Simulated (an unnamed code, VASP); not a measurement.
# HfO2 in two plane-wave programs, part 2 of 2

Wanted: the spread between two codes on one cell, functional and k mesh. The cell is taken from a series of runs on this material, whose earlier steps may have relaxed, scaled, displaced or heated it; both programs get it as it stands.

VASP 6.6.1 and the unnamed code.

So far: The starting structure; VASP: dielectric response, LDA.

## (3) the unnamed code: dielectric response, LDA

Level of this step: the unnamed code beside VASP: Kohn-Sham DFT, plane waves, LDA (unnamed code).

The unnamed code runs on its PAW soft_1 files.

The same cell, functional (in two slightly different forms) and mesh now go to the unnamed code, which takes its cutoff from its data sets.

input.yaml

```yaml
crystal:
  lattice:
    - [4.81353299, 0.0, 0.0]
    - [0.0, 4.81353299, 0.0]
    - [0.0, 0.0, 3.20541541]
  atoms:
    - { symbol: Hf, position: [0.0, 0.0, 0.0] }
    - { symbol: Hf, position: [0.5, 0.5, 0.5] }
    - { symbol: O, position: [0.19495512, 0.80504488, 0.5] }
    - { symbol: O, position: [0.30504488, 0.30504488, 0.0] }
    - { symbol: O, position: [0.69495512, 0.69495512, 0.0] }
    - { symbol: O, position: [0.80504488, 0.19495512, 0.5] }
kpoints:
  mp_grid: { grid: [4, 4, 6] }
hamiltonian:
  xc: lda
  pseudopotentials: { kind: paw, paw: { folder: soft_1 }, xc_functional: pbe }
scf:
  occupations: { method: fixed }
dielectric: {}
```

The run is started by

```bash
> dft run input.yaml --threads 2 --pin off --max-ram 73728MiB --backend cuda --events-out ev --progress --plain --runs-dir out --devices 1 --max-vram 13GiB
```

Numbers of over 12 decimals in the logs are rounded to 6 here.

The log of the run:

```text
GPUs: using 1 of 1 available (devices: 1).
Engine: dft, x86_64-unknown-linux-gnu
Pseudopotentials: kind: paw
Pseudopotential: Hf, paw, valence charge 26, recommended cutoff 420 eV (normal), soft_1/Hf.paw
Pseudopotential: O, paw, valence charge 6, recommended cutoff 420 eV (normal), soft_1/O.paw
Functional definition: SPW92
  exchange = slater_x
  correlation = pw_c
device memory: the entry about to start is reckoned to put 2.3 GiB on a device that reports 40.7 GiB free (of which the cap on the GPU budget leaves the run 13.0 GiB)
GPU FFT provider: cuFFT
GPU libraries: cuBLAS 13.8.2, cuFFT 12.4.0, cuSOLVER 12.3.4
Crystal: 6 atoms, lattice volume = 74.270 Å³
Basis set: ecut = 420 eV, 1439 PW (Γ), exchange–correlation on 72×72×48 points (8 copies of the dense FFT grid, shifted against one another)
Bands: 46, of which v1, the nominal top of the filled ones, is band 38 counted from 1 (37 counted from 0)
Symmetry: 16 space group operations
k-points: 42 of 96 (irreducible under 2 space group operations, time reversal used)
Non-local potential: Hf, projectors of the file, l = 0: 3, l = 1: 2, l = 2: 2, l = 3: 3
Non-local potential: O, projectors of the file, l = 0: 2, l = 1: 2, l = 2: 1
PAW form: soft (Blöchl's): semilocal exchange-correlation on the pseudo side does not see the compensation charge
PAW frozen core: Hf, regenerated for the run's functional, and the local potential with it (the file was generated under x = pbe(κ = 0.804, μ = 0.219515), c = pbe(β = 0.066725))
PAW frozen core: O, regenerated for the run's functional, and the local potential with it (the file was generated under x = pbe(κ = 0.804, μ = 0.219515), c = pbe(β = 0.066725))
PAW one-centre angular grid: Hf, 590 points (default); XC on 64 Gauss nodes
PAW one-centre angular grid: O, 110 points (default); XC on 64 Gauss nodes
Initial density: superposition of atomic densities (chi_scale 0.1, normalization cell, long waves kept (reshape's long-wave potential 0.00 eV rms))
Initial wavefunctions: pseudopotential atomic-orbital guess
GPU buffer pool allocated for 31104 grid points (all kernels)
GPU transforms: local potential and band sums: pruned to the plane-wave sphere, on 36×36×24
Functional: x = slater, c = lda
SCF iter   1: F=—  HF=-33188.894211 eV  |F-HF|=—  |Δ(HF+E_count)|=         —  Δρ=8.86e-2  dr2=4.90e0  ethr=3.10e-3  ⟨swp⟩=3.9  Hψ=5774  notcnv=0  defer=132
preconditioner: auto → Resta (q_TF=auto, 2.739 Å⁻¹)  ε∞=4.7  [insulator: Δε(μ)=2.884 eV  Ē_g=19.041 eV  n_scr=30 (ndim 8)  ℏωp=36.6 eV  f_vac=0.005  ε∞_Penn≈4.7]
SCF iter   2: F=—  HF=-33187.622460 eV  |F-HF|=—  |Δ(HF+E_count)|=    1.27e0  Δρ=3.98e-2  dr2=1.15e0  ethr=3.10e-3  ⟨swp⟩=2.5  Hψ=4145  notcnv=0  defer=119
SCF iter   3: F=—  HF=-33187.226492 eV  |F-HF|=—  |Δ(HF+E_count)|=   3.96e-1  Δρ=2.12e-2  dr2=3.23e-1  ethr=1.51e-3  ⟨swp⟩=2.0  Hψ=3179  notcnv=0  defer=247
SCF iter   4: F=—  HF=-33187.121036 eV  |F-HF|=—  |Δ(HF+E_count)|=   1.05e-1  Δρ=6.93e-3  dr2=2.47e-2  ethr=4.25e-4  ⟨swp⟩=2.4  Hψ=3773  notcnv=0  defer=241
SCF iter   5: F=—  HF=-33187.129684 eV  |F-HF|=—  |Δ(HF+E_count)|=   8.65e-3  Δρ=3.48e-3  dr2=7.74e-3  ethr=3.24e-5  ⟨swp⟩=2.0  Hψ=3335  notcnv=0  defer=252
SCF iter   6: F=—  HF=-33187.125821 eV  |F-HF|=—  |Δ(HF+E_count)|=   3.86e-3  Δρ=6.25e-4  dr2=2.58e-4  ethr=1.02e-5  ⟨swp⟩=2.0  Hψ=3528  notcnv=0  defer=252
SCF iter   7: F=—  HF=-33187.126183 eV  |F-HF|=—  |Δ(HF+E_count)|=   3.62e-4  Δρ=3.99e-4  dr2=9.69e-5  ethr=3.40e-7  ⟨swp⟩=2.0  Hψ=3451  notcnv=0  defer=122
SCF iter   8: F=—  HF=-33187.126044 eV  |F-HF|=—  |Δ(HF+E_count)|=   1.38e-4  Δρ=5.21e-5  dr2=2.14e-6  ethr=1.28e-7  ⟨swp⟩=2.1  Hψ=3327  notcnv=0  defer=86
SCF iter   9: F=—  HF=-33187.126234 eV  |F-HF|=—  |Δ(HF+E_count)|=   1.89e-4  Δρ=9.05e-6  dr2=6.07e-8  ethr=2.81e-9  ⟨swp⟩=2.7  Hψ=3211  notcnv=0  defer=84
SCF iter  10: F=—  HF=-33187.126234 eV  |F-HF|=—  |Δ(HF+E_count)|=   1.10e-8  Δρ=1.54e-6  dr2=1.24e-9  ethr=7.98e-11  ⟨swp⟩=2.5  Hψ=3082  notcnv=0  defer=84
SCF iter  11: F=-33187.126234 eV  HF=-33187.126234 eV  |F-HF|=2.91e-11  |Δ(HF+E_count)|=  1.16e-10  Δρ=1.63e-7  dr2=1.17e-11  ethr=1.00e-12  ⟨swp⟩=9.4  Hψ=8728  notcnv=0
SCF 1 converged in 11 iterations: F = -33187.126234 eV  dr2 = 1.17e-11
  greatest PAW one-centre occupation: 0.999 electrons in one spin orbital (limit 2), on the Hf atom at site 1 (counted from 0), in its partial waves of l = 3
the response reads at least the filled bands of the reference SCF and the lowest empty band at each k-point, and that SCF's band table does not vouch for those bands. The notice of the band table in this run's record says why
device memory: the entry about to start is reckoned to put 0.1 GiB (of the 0.1 GiB reckoned in all, the device holds 0.1 GiB already) on a device that reports 39.1 GiB free (of which the cap on the GPU budget leaves the run 13.0 GiB)
device memory: the entry about to start is reckoned to put 1.2 GiB (of the 1.2 GiB reckoned in all, the device holds 0.1 GiB already) on a device that reports 39.1 GiB free (of which the cap on the GPU budget leaves the run 13.0 GiB)
DFPT response loops at Γ: preconditioner auto → none (the input reference at scf.mixing.eps_inf says where Resta's filter doesn't serve); β = 0.50; Broyden in place of MSR1
── the response to a field inside a basis, on 4×4×6 k-points: an SCF that follows is theirs, and a resumed run solves both again ──
device memory: the entry about to start is reckoned to put 0.2 GiB on a device that reports 39.0 GiB free (of which the cap on the GPU budget leaves the run 12.9 GiB)
GPU FFT provider: cuFFT
GPU libraries: cuBLAS 13.8.2, cuFFT 12.4.0, cuSOLVER 12.3.4
Bands: 39, of which v1, the nominal top of the filled ones, is band 38 counted from 1 (37 counted from 0)
k-points: 9 of 96
Initial density: handed on by an earlier stage of this run
Initial wavefunctions: pseudopotential atomic-orbital guess (no wavefunctions were taken with the density)
GPU buffer pool allocated for 31104 grid points (all kernels)
GPU transforms: band sums: pruned to the plane-wave sphere, on 36×36×24
Eigensolver: Dense (9 Hₖ)
SCF iter   1: F=—  HF=-33187.077197 eV  |F-HF|=—  |Δ(HF+E_count)|=         —  Δρ=4.46e-4  dr2=3.14e-5  ethr=1.00e-1
preconditioner: auto → Resta (q_TF=auto, 2.739 Å⁻¹)  ε∞=6.3  [insulator: Δε(μ)=4.284 eV  Ē_g=15.948 eV  n_scr=30 (ndim 8)  ℏωp=36.6 eV  f_vac=0.081  ε∞_Penn≈6.3]
SCF iter   2: F=—  HF=-33187.077185 eV  |F-HF|=—  |Δ(HF+E_count)|=   1.25e-5  Δρ=2.13e-4  dr2=1.55e-5  ethr=4.13e-8
SCF iter   3: F=—  HF=-33187.077182 eV  |F-HF|=—  |Δ(HF+E_count)|=   2.36e-6  Δρ=1.11e-4  dr2=2.69e-6  ethr=2.03e-8
SCF iter   4: F=—  HF=-33187.077182 eV  |F-HF|=—  |Δ(HF+E_count)|=   6.83e-7  Δρ=1.28e-5  dr2=5.68e-8  ethr=3.53e-9
SCF iter   5: F=-33187.077182 eV  HF=-33187.077182 eV  |F-HF|=7.38e-9  |Δ(HF+E_count)|=   1.20e-8  Δρ=5.53e-6  dr2=1.64e-8  ethr=7.47e-11
SCF 1 converged in 5 iterations: F = -33187.077182 eV  dr2 = 1.64e-8
device memory: the entry about to start is reckoned to put 0.1 GiB on a device that reports 38.9 GiB free (of which the cap on the GPU budget leaves the run 12.9 GiB)
device memory: the entry about to start is reckoned to put 1.1 GiB on a device that reports 38.9 GiB free (of which the cap on the GPU budget leaves the run 12.9 GiB)
DFPT response loops at Γ: mixed as the last ones told, above
SCF converged after 11 iterations
Free energy (F): -33187.126234 eV
Harris-Foulkes:  -33187.126234 eV  (|F-HF|=2.91e-11)
Internal energy: -33187.126234 eV  (E = F + TS)
E sigma→0 (E₀):  -33187.126234 eV
Fermi energy:    11.187535 eV
--- Per-component energies (eV) ---
  E_band       = -213.349887
  E_kinetic    = 1481.028722
  E_local      = -15464.614394  (includes V_loc(G=0)·N_el)
  E_nonlocal   = 375.092142
  E_hartree    = 7294.680071
  E_xc         = -808.646949
  E_vxc        = -869.830327  (∫ρ·V_xc dr)
  E_paw        = -15523.681683  (= ΣΔE_a)
  E_vpaw       = -324.389358  (= ΣTr[D̂ρ^β])
  E_aug_tail   = 0.003192  (compensation charges beyond the density's cutoff)
  E_ewald      = -10546.289195
  E_core_change = 5.301862  (= ΣΔE_core)
  E_smearing   = -0.000000  (= −TS)
  E_closure    = 0.000000  (closes the sum)
  Σ components = -33187.126234   (vs F -33187.126234, Δ=0.00e0)
--- Band table (eV; the first three rows and the last of 42) ---
  k-point 0: bands = [... 34 lower, 10.5463, 10.7961, 10.7961, 11.1875, 15.0126, 15.1925, 16.3210, 16.6935, ... 4 higher]
  k-point 1: bands = [... 34 lower, 9.6636, 10.4515, 10.4515, 10.9906, 15.5530, 15.9803, 16.1364, 16.6524, ... 4 higher]
  k-point 2: bands = [... 34 lower, 9.6215, 10.1233, 10.1233, 10.2479, 16.1036, 16.4299, 16.9439, 16.9439, ... 4 higher]
  k-point 41: bands = [... 34 lower, 10.0980, 10.0980, 10.7213, 10.7213, 16.2151, 16.2151, 16.9678, 16.9678, ... 4 higher]
--- Dielectric response (ions clamped): 3 representative field directions + reference, inside a basis on a mesh of 96 k-points (Σ response iterations 21) ---
  ε∞ (high-frequency dielectric tensor):
        4.622262     0.000000     0.000000
        0.000000     4.622262     0.000000
        0.000000     0.000000     5.233279
  Born effective charges Z* (e; rows j = field, columns β = displacement):
    site 0:
         5.36102    0.63603    0.00000
         0.63603    5.36102    0.00000
         0.00000    0.00000    6.28210
    site 1:
         5.36102   -0.63603    0.00000
        -0.63603    5.36102    0.00000
         0.00000    0.00000    6.28210
    site 2:
        -2.68051    1.35743    0.00000
         1.35743   -2.68051    0.00000
         0.00000    0.00000   -3.14105
    site 3:
        -2.68051   -1.35743    0.00000
        -1.35743   -2.68051    0.00000
         0.00000    0.00000   -3.14105
    site 4:
        -2.68051   -1.35743    0.00000
        -1.35743   -2.68051    0.00000
         0.00000    0.00000   -3.14105
    site 5:
        -2.68051    1.35743    0.00000
         1.35743   -2.68051    0.00000
         0.00000    0.00000   -3.14105
  Z* charge neutrality: 1.890e-2 e pre-enforcement
  solved inside a basis spanned on kpoints, on 4×4×6 k-points, its susceptibility summed on 6×6×10: ε∞ is read to err by 2.3e-2, Z* by 6.3e-2 e (field_mesh: kpoints solves on kpoints); Z* is corrected for what the basis lacks
```

Elapsed: 25 s, on 1 × NVIDIA H100 80GB HBM3 (shared by up to 6 runs) with 2 threads of AMD EPYC 7R13 (Zen 3), shared host; peak memory 1.5 GiB.

## (4) Comparison

Known differences besides the potentials themselves: fixed occupations in the unnamed code, narrow Gaussian smearing in VASP; VASP's response is taken on the typed mesh, the unnamed code refines its own for the field response alone; the data sets hold 76 valence electrons in the unnamed code (on its PAW soft_1 files) and 44 in VASP; the cutoff is 420 eV in the unnamed code and 520 eV in VASP; VASP's log shows a relativistic correction to its local exchange, the unnamed code's none. Total energies have different zeros and are not compared.

Both answers:

```
                                     quantity  unnamed  VASP  difference
                                        ε∞ xx    4.62   4.57     +1.13 %
                                        ε∞ yy    4.62   4.57     +1.13 %
                                        ε∞ zz    5.23   5.18     +1.02 %
Born charge of Hf1 (mean of the diagonal) (e)    5.67   5.64       +0.03
 Born charge of O3 (mean of the diagonal) (e)   -2.83  -2.82       -0.01
```

## (5) Results

| Item | Value |
| --- | --- |
| difference in ε∞ xx (dielectric response, LDA) | 1.1 % |

**Reading.** The difference in ε∞ xx is 1.1 % (dielectric response, LDA), within the 5 % picked in this series as the mark of a large difference. The data sets hold unlike numbers of valence electrons (76 in the unnamed code and 44 in VASP), so part of the differences may come from the potentials. How closely two codes agree says nothing of how well the functional describes the real material.

[Lines on the potential files, build, host, timing and source positions are cut from VASP's logs without a mark.]

[Logs are printed without paths, hosts, clocks, repeated set-up lines and the standing remarks that a program may print on its own settings, such as how far it seeks lower states.]

[Hosts, paths, dates, database ids (printed as entryN), source tags and the programs' standing remarks are cut or masked in the printed files.]

[VASP runs that did not converge can be left out without a line of their own.]
